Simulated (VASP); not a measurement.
# Ga2Cu (P4/mmm) in VASP: electric field gradients with PBEsol

Aim: the electric field gradients of Ga2Cu with PBEsol.

Everything below comes from runs of VASP 6.6.1. Logs are shortened: lines on timing, memory, paths and dates and some standing lists are left out, and cuts for length are marked.

## (1) The cell of the first run

Symmetry: P4/mmm, No. 123, tetragonal system. Conventional cell: a = 2.830 Å, b = 2.830 Å, c = 5.722 Å, α = 90.00°, β = 90.00°, γ = 90.00°. Ga (site symmetry 4mm) has 5 Ga at 2.35 to 2.83 Å and 4 Cu at 2.62 Å within 3.1 Å. Within 3.5 Å of Cu (site symmetry 4/mmm) lie 8 Ga at 2.62 Å and 4 Cu at 2.83 Å.

## (2) Electric field gradients, PBEsol (zz strain of -2 %)

Contents of INCAR:

```
ALGO = Normal
EDIFF = 1E-8
ENCUT = 520
GGA = PS
ISIF = 2
ISMEAR = -1
LASPH = T
LCHARG = F
LEFG = T
LREAL = F
LWAVE = F
NBANDS = 26
NELM = 80
PREC = Accurate
SIGMA = 0.08
```

Contents of KPOINTS:

```
k-points
0
Gamma
  14 14 7
```

Contents of POSCAR:

```
Ga2Cu
1.0
    2.8300000000      0.0000000000      0.0000000000
    0.0000000000      2.8300000000      0.0000000000
    0.0000000000      0.0000000000      5.7222200000
Ga Cu
2 1
Direct
    0.5000000000      0.5000000000      0.2950000000
    0.5000000000      0.5000000000      0.7050000000
    0.0000000000      0.0000000000      0.0000000000
```

Potentials or basis: VASP PAW PBE potentials, release 64 (Ga_d, Cu).

On the command line:

```console
cat potpaw_PBE.64/Ga_d/POTCAR potpaw_PBE.64/Cu/POTCAR > POTCAR
mpirun -np 1 vasp_std > vasp.out
```

OUTCAR:

```text
EDIFF = 1E-8
   ENCUT = 520
   GGA = PS
   ISIF = 2
   ISMEAR = -1
   LASPH = T
   LREAL = F
   NELM = 80
   PREC = Accurate

 ion  position               nearest neighbor table
   1  0.500  0.500  0.295-   2 2.35   3 2.62   3 2.62   3 2.62   3 2.62
   2  0.500  0.500  0.705-   1 2.35   3 2.62   3 2.62   3 2.62   3 2.62
   3  0.000  0.000  0.000-   1 2.62   2 2.62   1 2.62   2 2.62   1 2.62   2 2.62   1 2.62   2 2.62

  LATTYP: Found a simple tetragonal cell.
 ALAT       =     2.8300000000
 C/A-ratio  =     2.0219858657

  Lattice vectors:

 A1 = (   2.8300000000,   0.0000000000,   0.0000000000)
 A2 = (   0.0000000000,   2.8300000000,   0.0000000000)
 A3 = (   0.0000000000,   0.0000000000,   5.7222200000)

Analysis of symmetry for initial positions (statically):
=====================================================================
 Subroutine PRICEL returns:
 Original cell was already a primitive cell.

 Routine SETGRP: Setting up the symmetry group for a
 simple tetragonal supercell.

 Subroutine GETGRP returns: Found 16 space group operations
 (whereof 16 operations were pure point group operations)
 out of a pool of 16 trial point group operations.

The static configuration has the point symmetry D_4h.

Analysis of symmetry for dynamics (positions and initial velocities):
=====================================================================
 Subroutine PRICEL returns:
 Original cell was already a primitive cell.

 Routine SETGRP: Setting up the symmetry group for a
 simple tetragonal supercell.

 Subroutine GETGRP returns: Found 16 space group operations
 (whereof 16 operations were pure point group operations)
 out of a pool of 16 trial point group operations.

The dynamic configuration has the point symmetry D_4h.

 Subroutine INISYM returns: Found 16 space group operations
 (whereof 16 operations are pure point group operations),
 and found     1 'primitive' translations

----------------------------------------------------------------------------------------

                                     Primitive cell

  volume of cell :      45.8287

  direct lattice vectors                    reciprocal lattice vectors
     2.830000000  0.000000000  0.000000000     0.353356890  0.000000000  0.000000000
     0.000000000  2.830000000  0.000000000     0.000000000  0.353356890  0.000000000
     0.000000000  0.000000000  5.722220000     0.000000000  0.000000000  0.174757349

  length of vectors
     2.830000000  2.830000000  5.722220000     0.353356890  0.353356890  0.174757349

  position of ions in fractional coordinates (direct lattice)
     0.500000000  0.500000000  0.295000000
     0.500000000  0.500000000  0.705000000
     0.000000000  0.000000000  0.000000000

  ion indices of the primitive-cell ions
   primitive index   ion index
                 1           1
                 2           2
                 3           3

----------------------------------------------------------------------------------------

 KPOINTS: k-points

Automatic generation of k-mesh.
 Grid dimensions read from file:
 generate k-points for:   14   14    7

 Generating k-lattice:

  Cartesian coordinates                     Fractional coordinates (reciprocal lattice)
     0.025239778  0.000000000  0.000000000     0.071428571  0.000000000  0.000000000
     0.000000000  0.025239778  0.000000000     0.000000000  0.071428571  0.000000000
     0.000000000  0.000000000  0.024965336     0.000000000  0.000000000  0.142857143

  Length of vectors
     0.025239778  0.025239778  0.024965336

  Shift w.r.t. Gamma in fractional coordinates (k-lattice)
     0.000000000  0.000000000  0.000000000

 Subroutine IBZKPT returns following result:
 ===========================================

 Found    144 irreducible k-points:

 Following reciprocal coordinates:
            Coordinates               Weight
  0.000000  0.000000  0.000000      1.000000
  0.071429  0.000000  0.000000      4.000000
  0.142857  0.000000  0.000000      4.000000
  0.214286  0.000000  0.000000      4.000000
  0.285714  0.000000  0.000000      4.000000
  0.357143  0.000000  0.000000      4.000000
[... 16 lines left out ...]
  0.285714  0.214286  0.000000      8.000000
  0.357143  0.214286  0.000000      8.000000
 [... further k-points ...]
   k-points           NKPTS =    144   k-points in BZ     NKDIM =    144   number of bands    NBANDS=     26
   number of dos      NEDOS =    301   number of ions     NIONS =      3
   total plane-waves  NPLWV =  27648
   dimension x,y,z NGX =    24 NGY =   24 NGZ =   48
   dimension x,y,z NGXF=    48 NGYF=   48 NGZF=   96
   ions per type =               2   1
   NGX,Y,Z   is equivalent  to a cutoff of  14.10, 14.10, 13.95 a.u.
   NGXF,Y,Z  is equivalent  to a cutoff of  28.20, 28.20, 27.89 a.u.
 SYSTEM =  unknown system
   PREC   = accura    normal or accurate (medium, high low for compatibility)
   ISTART =      0    job   : 0-new  1-cont  2-samecut
   ICHARG =      2    charge: 1-file 2-atom 10-const
   ISPIN  =      1    spin polarized calculation?
   LNONCOLLINEAR =      F non collinear calculations
   LSORBIT =      F    spin-orbit coupling
   LASPH  =      T    aspherical Exc in radial PAW
   ENCUT  =  520.0 eV  38.22 Ry    6.18 a.u.   5.26  5.26 10.64*2*pi/ulx,y,z
   NELM   =     80;   NELMIN=  2; NELMDL= -5     # of ELM steps
   EDIFF  = 0.1E-07   stopping-criterion for ELM
   LREAL  =      F    real-space projection
   EDIFFG = 0.1E-06   stopping-criterion for IOM
   NSW    =      0    number of steps for IOM
   IBRION =     -1    ionic relax: 0-MD 1-quasi-New 2-CG
   NFREE  =      0    steps in history (QN), initial steepest desc. (CG)
   ISIF   =      2    stress and relaxation
   ISYM   =      2    0-nonsym 1-usesym 2-fastsym
   POTIM  = 0.5000    time-step for ionic-motion
   TEBEG  =    0.0;   TEEND  =   0.0 temperature during run
   PSTRESS=    0.0 pullay stress
   NELECT =      37.0000    total number of electrons
   NUPDOWN=      -1.0000    fix difference up-down
   EMIN   =  10.00;   EMAX   =-10.00  energy-range for DOS
   EFERMI =   0.00;   METHOD = LEGACY
   ISMEAR =    -1;   SIGMA  =   0.08  broadening in eV -4-tet -1-fermi 0-gaus
   EFERMI_NEDOS =   21; number of points for ismear=-14 and -15
   IALGO  =     38    algorithm
   IMIX   =      4    mixing-type and parameters
     AMIX     =   0.40;   BMIX     =  1.00
     AMIX_MAG =   1.60;   BMIX_MAG =  1.00
  volume/ion in A,a.u.               =      15.28       103.09
  Fermi-wavevector in a.u.,A,eV,Ry     =   1.524391  2.880681 31.616766  2.323767
  Thomas-Fermi vector in A             =   2.632704
   LORBIT       =      0    0 simple, 1 ext, 2 COOP (PROOUT), +10 PAW based schemes
   GGA     = PS    functional components
   LHFCALC =     F    Hartree Fock is set to
   AEXX    =    0.0000 exact exchange contribution
   IVDW    =     0    specifies the selected vdW correction
   LEPSILON=     F    determine dielectric tensor
   LRPA    =     F    only Hartree local field effects (RPA)
 non-spin polarized calculation
  energy-cutoff  :      520.00
  volume of cell :       45.83
 maximum number of plane-waves:      1266
 NGX is ok and might be reduce to    24
   NGX = 11   NGY = 11   NGZ = 21

 number of electron      36.9999988 magnetization

 Free energy of the ion-electron system (eV)
  ---------------------------------------------------
  ext. energy  EPLUGINS =         0.00000000
  ---------------------------------------------------
  free energy    TOTEN  =       -11.23756790 eV

  energy without entropy =      -11.22041179  energy(sigma->0) =      -11.22898985

 E-fermi :   6.6770     XC(G=0): -11.9463

 val. band max:        6.6302750871   @ k =   0.5000   0.0000   0.1429
 cond. band min:       6.6828871164   @ k =   0.2857   0.0000   0.2857
 fundamental gap:      0.0526120293
 Fermi energy:         6.6770027066

 k-point     1 :       0.0000    0.0000    0.0000
  band No.  band energies     occupation
      1      -8.6443      2.00000
      2      -8.5188      2.00000
      3      -8.4522      2.00000
      4      -8.2839      2.00000
      5      -8.2839      2.00000
      6      -8.1267      2.00000
[... 18 lines left out ...]
     25      17.3558      0.00000
     26      18.2819      0.00000
[... 644 lines left out ...]
      4      -8.2931      2.00000
      5      -8.2449      2.00000
      6      -8.2318      2.00000
[... 18 lines left out ...]
     25      16.6393      0.00000
     26      16.8739      0.00000

 [... further k-points ...]

------------------------ aborting loop because EDIFF is reached ----------------------------------------

  FORCE on cell =-STRESS in cart. coord.  units (eV):
  Direction    XX          YY          ZZ          XY          YZ          ZX
  --------------------------------------------------------------------------------------
  -------------------------------------------------------------------------------------
  Total       -1.0864797     -1.0864797      1.0275619      0.0000000     -0.0000000      0.0000000
  in kB      -37.9834809    -37.9834809     35.9237078      0.0000000     -0.0000000      0.0000000
  external PRESSURE =     -13.3477513 kB  Pullay stress =       0.0000000 kB

 VOLUME and BASIS-vectors are now :
 -----------------------------------------------------------------------------
  energy-cutoff  :      520.00
  volume of cell :       45.83
      direct lattice vectors                 reciprocal lattice vectors
     2.830000000  0.000000000  0.000000000     0.353356890  0.000000000  0.000000000
     0.000000000  2.830000000  0.000000000     0.000000000  0.353356890  0.000000000
     0.000000000  0.000000000  5.722220000     0.000000000  0.000000000  0.174757349

 POSITION                                       TOTAL-FORCE (eV/Angst)
 -----------------------------------------------------------------------------------
      1.41500      1.41500      1.68805         0.000000     -0.000000     -1.252577
      1.41500      1.41500      4.03417        -0.000000      0.000000      1.252577
      0.00000      0.00000      0.00000        -0.000000      0.000000      0.000000
 -----------------------------------------------------------------------------------
    total drift:                                0.000000     -0.000000      0.000000

  FREE ENERGIE OF THE ION-ELECTRON SYSTEM (eV)
  ---------------------------------------------------
  free  energy   TOTEN  =       -11.2375678976 eV

  energy  without entropy=      -11.2204117943  energy(sigma->0) =      -11.22898985

 Electric field gradients (V/A^2)
---------------------------------------------------------------------
 ion       V_xx      V_yy      V_zz      V_xy      V_xz      V_yz
---------------------------------------------------------------------
   1      32.213    32.213   -64.426     0.000     0.000    -0.000
   2      32.213    32.213   -64.426     0.000     0.000     0.000
   3      -0.267    -0.267     0.533    -0.000    -0.000     0.000
---------------------------------------------------------------------

 Electric field gradients after diagonalization (V/A^2)
 (convention: |V_zz| > |V_xx| > |V_yy|)
----------------------------------------------------------------------
 ion       V_xx      V_yy      V_zz     asymmetry (V_yy - V_xx)/ V_zz
----------------------------------------------------------------------
   1      32.213    32.213   -64.426       0.000
   2      32.213    32.213   -64.426       0.000
   3      -0.267    -0.267     0.533       0.000
----------------------------------------------------------------------

           NMR quadrupolar parameters

 Cq : quadrupolar parameter    Cq=e*Q*V_zz/h
 eta: asymmetry parameters     (V_yy - V_xx)/ V_zz
 Q  : nuclear electric quadrupole moment in mb (millibarn)
----------------------------------------------------------------------
 ion       Cq(MHz)       eta       Q (mb)
----------------------------------------------------------------------
   1      -0.156       0.000       1.000
   2      -0.156       0.000       1.000
   3       0.001       0.000       1.000
----------------------------------------------------------------------
```

Run time: 3.2 min. Hardware: 1 thread of Oxide Virtual Turin-like, shared host; peak memory 0.25 GiB.

Results:

```
Free energy                             : -11.2376 eV
Pressure                                : -1.3 GPa
Largest force                           : 1.253 eV/Å
Band gap on the k mesh                  : zero (an odd number of electrons rules out a gap without spin polarisation)
Largest electric field gradient by atom : Ga -64.4; Cu +0.5 V/Å²
```

Forces on the atoms (eV/Å):
```
Ga   0.000  0.000 -1.253
Ga   0.000  0.000  1.253
Cu   0.000  0.000  0.000
```

Electric field gradients, principal values (V/Å²):
| atom | least | middle | greatest (by size) |
| --- | --- | --- | --- |
| 1 Ga | 32.213 | 32.213 | -64.426 |
| 2 Ga | 32.213 | 32.213 | -64.426 |
| 3 Cu | -0.267 | -0.267 | 0.533 |

Caveat: the cell differs from its parent crystal (zz strain of -2 %); the stress differs along the axes, from -4 to 4 GPa; without QUAD_EFG the Cq values of the log hold for a quadrupole moment of 1 mb, not for the nuclei; the PAW data sets were made with another functional, which shifts forces and pressure a little.

The gap in the log of VASP goes by the Fermi energy; the results here count the filled bands.